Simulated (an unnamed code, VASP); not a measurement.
# Ge3N4 in two plane-wave programs, part 2 of 2

Wanted: the spread between two codes on one cell, functional and k mesh. The cell is taken from a series of runs on this material, whose earlier steps may have relaxed, scaled, displaced or heated it; both programs get it as it stands.

VASP 6.6.1 and the unnamed code.

So far: The starting structure; VASP: relaxation of cell and atoms, PBE with D3(BJ).

### 3. The unnamed code: relaxation of cell and atoms, PBE with D3(BJ)

Level of this step: the unnamed code beside VASP: Kohn-Sham DFT, plane waves, PBE with D3(BJ) (unnamed code).

The unnamed code runs on its default PAW (the set named soft_2) files.

The same cell, functional, mesh and smearing now go to the unnamed code, which takes its cutoff from its data sets.

input.yaml reads:

```yaml
crystal:
  lattice:
    - [8.0509314886, 0.0, 0.0]
    - [-4.0254657443, 6.9723111933, 0.0]
    - [0.0, 0.0, 3.08352139]
  atoms:
    - { symbol: Ge, position: [0.8291483, 0.2354845, 0.75] }
    - { symbol: Ge, position: [0.5936638, 0.8291483, 0.25] }
    - { symbol: Ge, position: [0.2354845, 0.4063362, 0.25] }
    - { symbol: Ge, position: [0.7645155, 0.5936638, 0.75] }
    - { symbol: Ge, position: [0.4063362, 0.1708517, 0.75] }
    - { symbol: Ge, position: [0.1708517, 0.7645155, 0.25] }
    - { symbol: "N", position: [0.66666667, 0.33333333, 0.75] }
    - { symbol: "N", position: [0.33333333, 0.66666667, 0.25] }
    - { symbol: "N", position: [0.6696316, 0.97271698, 0.75] }
    - { symbol: "N", position: [0.69691462, 0.6696316, 0.25] }
    - { symbol: "N", position: [0.97271698, 0.30308538, 0.25] }
    - { symbol: "N", position: [0.02728302, 0.69691462, 0.75] }
    - { symbol: "N", position: [0.3303684, 0.02728302, 0.25] }
    - { symbol: "N", position: [0.30308538, 0.3303684, 0.75] }
kpoints:
  mp_grid: { grid: [6, 6, 8] }
hamiltonian:
  xc: pbe
  dispersion: d3bj
scf:
  occupations: { method: gaussian, width: 0.02 }
output:
  forces: true
  stress: true
  eigenvalues: true
relax:
  adjacent_minimum: "off"
  f_tol: 0.005
  max_steps: 60
  cell: { stress_tol: 0.03 }
```

On the command line:

```
dft run input.yaml --threads 8 --pin off --max-ram 16384MiB --backend cpu --events-out ev --progress --plain --runs-dir out
```

Numbers of over 12 decimals in the logs are rounded to 6 here.

What it wrote:

```text
Engine: dft, aarch64-unknown-linux-gnu
Pseudopotentials: kind: paw
Pseudopotential: Ge, paw, valence charge 14, recommended cutoff 420 eV (normal), Ge.paw
Pseudopotential: N, paw, valence charge 5, recommended cutoff 420 eV (normal), N.paw
Functional definition: PBE
  parameter kappa = 0.804
  parameter beta = 0.066725
  exchange = pbe_x(kappa = kappa, mu = beta*pi^2/3)
  correlation = pbe_c(beta = beta)
Crystal: 14 atoms, lattice volume = 173.089 Å³
Basis set: ecut = 420 eV, 3377 PW (Γ), exchange–correlation on 108×108×48 points (8 copies of the dense FFT grid, shifted against one another)
Bands: 76, of which v1, the nominal top of the filled ones, is band 62 counted from 1 (61 counted from 0)
Symmetry: 12 space group operations
Space group: P63/m (ITA 176), of the structure as read, at distance tolerance 5.6e-5 Å
k-points: 40 of 288
Non-local potential: Ge, projectors of the file, l = 0: 2, l = 1: 2, l = 2: 3, l = 3: 1
Non-local potential: N, projectors of the file, l = 0: 2, l = 1: 2, l = 2: 1
PAW form: soft (Blöchl's): semilocal exchange-correlation on the pseudo side does not see the compensation charge
PAW one-centre angular grid: Ge, 590 points (default); XC on 64 Gauss nodes
PAW one-centre angular grid: N, 110 points (default); XC on 64 Gauss nodes
Initial density: superposition of atomic densities (neutral atoms: chi_scale 0, normalization atom), corrected by the library's trained network
Initial wavefunctions: pseudopotential atomic-orbital guess
Functional: x = pbe(κ = 0.804, μ = 0.219515), c = pbe(β = 0.066725)
SCF iter   1: F=—  HF=-28845.113054 eV  |F-HF|=—  |Δ(HF+E_count)|=         —  Δρ=2.21e-3  dr2=1.02e-2  ethr=1.77e-3  ⟨swp⟩=6.1  Hψ=11414  notcnv=0  defer=43
preconditioner: auto → Resta (q_TF=auto, 2.581 Å⁻¹)  ε∞=3.1  [insulator: Δε(μ)=2.202 eV  Ē_g=21.461 eV  σ=0.020 eV  W_gap=1.00  n_scr=56 (ndim 8)  ℏωp=31.4 eV  f_vac=0.076  D(μ)=0.00/eV (n_scr^D=0)  ε∞_Penn≈3.1]
SCF iter   2: F=—  HF=-28845.106302 eV  |F-HF|=—  |Δ(HF+E_count)|=   6.75e-3  Δρ=1.06e-3  dr2=1.91e-3  ethr=8.21e-6  ⟨swp⟩=2.0  Hψ=6224  notcnv=0  defer=334
SCF iter   3: F=—  HF=-28845.106650 eV  |F-HF|=—  |Δ(HF+E_count)|=   3.47e-4  Δρ=4.35e-4  dr2=4.00e-4  ethr=1.54e-6  ⟨swp⟩=2.0  Hψ=5246  notcnv=0  defer=334
SCF iter   4: F=—  HF=-28845.106686 eV  |F-HF|=—  |Δ(HF+E_count)|=   3.64e-5  Δρ=1.49e-4  dr2=6.69e-5  ethr=3.23e-7  ⟨swp⟩=2.0  Hψ=4978  notcnv=0  defer=334
SCF iter   5: F=—  HF=-28845.106683 eV  |F-HF|=—  |Δ(HF+E_count)|=   2.67e-6  Δρ=6.90e-5  dr2=1.22e-5  ethr=5.40e-8  ⟨swp⟩=2.0  Hψ=3846  notcnv=0  defer=334
SCF iter   6: F=—  HF=-28845.106690 eV  |F-HF|=—  |Δ(HF+E_count)|=   6.60e-6  Δρ=4.16e-5  dr2=3.86e-6  ethr=9.88e-9  ⟨swp⟩=2.0  Hψ=3949  notcnv=0  defer=334
SCF iter   7: F=—  HF=-28845.106691 eV  |F-HF|=—  |Δ(HF+E_count)|=   1.14e-6  Δρ=1.36e-5  dr2=2.73e-7  ethr=3.11e-9  ⟨swp⟩=2.2  Hψ=4337  notcnv=0  defer=334
SCF iter   8: F=-28845.106692 eV  HF=-28845.106692 eV  |F-HF|=8.48e-8  |Δ(HF+E_count)|=   6.28e-7  Δρ=3.45e-6  dr2=2.31e-8  ethr=8.06e-11  ⟨swp⟩=11.3  Hψ=12921  notcnv=0
SCF 1 converged in 8 iterations: F = -28845.106692 eV  dr2 = 2.31e-8
  greatest PAW one-centre occupation: 0.999 electrons in one spin orbital (limit 2), on the Ge atom at site 3 (counted from 0), in its partial waves of l = 2
relax step   1: F+E_penalty+E_count = -28845.10669171 eV  Δ(F+E_penalty+E_count) = +0.000e0 eV  max|allowed force component| = 5.210e-2 eV/Å  Δτ_max = 0.0000 Å  P = +2.644 GPa  Ω = 173.089 Å³  (8 SCF iters, dr2 threshold 1.00e-7 eV, accepted)
[...]
relax step   7: F+E_penalty+E_count = -28845.12700443 eV  Δ(F+E_penalty+E_count) = +1.418e-4 eV  max|allowed force component| = 4.292e-4 eV/Å  Δτ_max = 0.0002 Å  P = +0.000 GPa  Ω = 175.284 Å³  energy of the carried Pulay correction = -1.514e-4 eV  (5 SCF iters, dr2 threshold 8.23e-9 eV, accepted)
[...]
relax step   8: F+E_penalty+E_count = -28845.12706934 eV  Δ(F+E_penalty+E_count) = -6.491e-5 eV  max|allowed force component| = 4.268e-4 eV/Å  Δτ_max = 0.0000 Å  P = +0.001 GPa  Ω = 175.284 Å³  stress off target by 2.16e-3 GPa  SCF on the basis re-selected at this cell (its energy is not comparable with the rows above)  (6 SCF iters)
basis re-selected at this cell: Δ(F+E_penalty+E_count) = -6.491e-5 eV, ΔP = +0.001 GPa vs the last step (what re-selecting the basis moved, of the pressure what is left beyond the Pulay correction that the steps carried, after the strain that the cell walked since its last selection, with what the two solves' SCF thresholds leave and, on support functions, any second-order correction that the steps lacked; it is no m [...]
SCF converged after 6 iterations
Free energy (F): -28845.127069 eV
Harris-Foulkes:  -28845.127069 eV  (|F-HF|=2.55e-11)
Internal energy: -28845.127069 eV  (E = F + TS)
E sigma→0 (E₀):  -28845.127069 eV
Fermi energy:    9.714887 eV
--- Per-component energies (eV) ---
  E_band       = -822.763597
  E_kinetic    = 1724.786019
  E_local      = -16815.304500  (includes V_loc(G=0)·N_el)
  E_nonlocal   = 2908.147202
  E_hartree    = 7217.739437
  E_xc         = -930.643707
  E_vxc        = -995.709085  (∫ρ·V_xc dr)
  E_paw        = -13168.309619  (= ΣΔE_a)
  E_vpaw       = -2080.164913  (= ΣTr[D̂ρ^β])
  E_aug_tail   = 0.002293  (compensation charges beyond the density's cutoff)
  E_ewald      = -9778.394445
  E_disp       = -3.149749  (pairwise vdW)
  E_smearing   = -0.000000  (= −TS)
  E_closure    = 0.000000  (closes the sum)
  Σ components = -28845.127069   (vs F -28845.127069, Δ=0.00e0)
--- Forces (eV/Å), atoms counted from 1 ---
  atom   1  Ge    -0.00031696    -0.00006715     0.00000000
  atom   2  Ge    -0.00010032    -0.00030807     0.00000000
  atom   3  Ge    -0.00021663     0.00024092    -0.00000000
  atom   4  Ge     0.00021663    -0.00024092     0.00000000
  atom   5  Ge     0.00010032     0.00030807    -0.00000000
  atom   6  Ge     0.00031696     0.00006715    -0.00000000
  atom   7  N     -0.00000000    -0.00000000     0.00000000
  atom   8  N      0.00000000     0.00000000    -0.00000000
  atom   9  N      0.00012985     0.00041790    -0.00000000
  atom  10  N     -0.00029699     0.00032140     0.00000000
  atom  11  N      0.00042684     0.00009650    -0.00000000
  atom  12  N     -0.00042684    -0.00009650     0.00000000
  atom  13  N     -0.00012985    -0.00041790     0.00000000
  atom  14  N      0.00029699    -0.00032140    -0.00000000
  max |Σ_I F_I| component: 4.63e-18 eV/Å
--- Stress (GPa, compression-positive) ---
        0.000380       0.000000       0.000000
       -0.000000       0.000380       0.000000
        0.000000       0.000000       0.002163
  P = ⅓ Tr σ = 0.0010 GPa (0.010 kbar)
--- Band table (eV; the first three rows and the last of 40) ---
  k-point 0: bands = [... 58 lower, 7.8638, 8.2787, 8.4796, 8.7107, 10.7190, 12.0877, 12.0877, 12.3257, ... 10 higher]
  k-point 1: bands = [... 58 lower, 7.8143, 7.9524, 8.0303, 8.6691, 11.5402, 12.7374, 12.7374, 13.4030, ... 10 higher]
  k-point 2: bands = [... 58 lower, 7.5924, 7.7388, 7.7388, 8.5583, 12.8037, 13.2647, 13.2647, 14.6222, ... 10 higher]
  k-point 39: bands = [... 58 lower, 7.7038, 7.7038, 7.7576, 7.7576, 12.6447, 12.6447, 13.6713, 13.6713, ... 10 higher]
--- Relaxed structure (6 steps of the walk, 6 accepted, 2 SCFs on fresh bases) ---
  F+E_penalty+E_count = -28845.12706934 eV   max|allowed force component| = 4.268e-4 eV/Å   (the final SCF, on the basis selected at the relaxed cell)
  cell:  # Å, volume = 175.2842 Å³
    - [8.082541, -2.1529050991903063e-19, -2.5927907095287513e-18]
    - [-4.041271, 6.999686, 1.2963953547643745e-18]
    - [-9.930435532733645e-19, 0, 3.098248]
  atoms:
    - { symbol: Ge, position: [0.830477, 0.236934, 0.750000] }
    - { symbol: Ge, position: [0.593543, 0.830477, 0.25] }
    - { symbol: Ge, position: [0.236934, 0.406457, 0.25] }
    - { symbol: Ge, position: [0.763066, 0.593543, 0.750000] }
    - { symbol: Ge, position: [0.406457, 0.169523, 0.750000] }
    - { symbol: Ge, position: [0.169523, 0.763066, 0.25] }
    - { symbol: N, position: [0.666667, 0.333333, 0.750000] }
    - { symbol: N, position: [0.333333, 0.666667, 0.25] }
    - { symbol: N, position: [0.669622, 0.973944, 0.750000] }
    - { symbol: N, position: [0.695677, 0.669622, 0.25] }
    - { symbol: N, position: [0.973944, 0.304323, 0.25] }
    - { symbol: N, position: [0.026056, 0.695677, 0.750000] }
    - { symbol: N, position: [0.330378, 0.026056, 0.25] }
    - { symbol: N, position: [0.304323, 0.330378, 0.750000] }
```

Wall time 35 s (8 threads of Arm Neoverse V2, shared host); peak memory 1.1 GiB.

### 4. Differences

Known differences besides the potentials themselves: the cutoff is 420 eV in the unnamed code and 600 eV in VASP; the unnamed code adds a Pulay correction to the stress that steers its cell, VASP none. Total energies have different zeros and are not compared.

Compared:

| quantity | unnamed code | VASP | difference |
| --- | --- | --- | --- |
| volume (Å³) | 175.28 | 174.71 | +0.33 % |
| edge a after relaxation, in the typed setting (Å) | 8.082 | 8.074 | +0.11 % |
| edge c after relaxation, in the typed setting (Å) | 3.098 | 3.095 | +0.11 % |

### 5. Outcome

```yaml
difference_in_volume_relaxation_of_cell_and_atoms_pbe_with_d3_bj: 0.33 %
```

What this shows: The difference in volume is 0.33 % (relaxation of cell and atoms, PBE with D3(BJ)), within the 1.2 % picked in this series as the mark of a large difference, as far as the stopping tolerances let one tell. VASP runs on this material, other cells and data sets included, that failed, so that no pair exists: relaxation of cell and atoms, BLYP (timeout). 1 further pair of this series is not shown here. How closely two codes agree says nothing of how well the functional describes the real material.

[Lines on the potential files, build, host, timing and source positions are cut from VASP's logs without a mark.]

[Logs are printed without paths, hosts, clocks, repeated set-up lines and the standing remarks that a program may print on its own settings, such as how far it seeks lower states.]

[Hosts, paths, dates, database ids (printed as entryN), source tags and the programs' standing remarks are cut or masked in the printed files.]

[VASP runs that did not converge can be left out without a line of their own.]
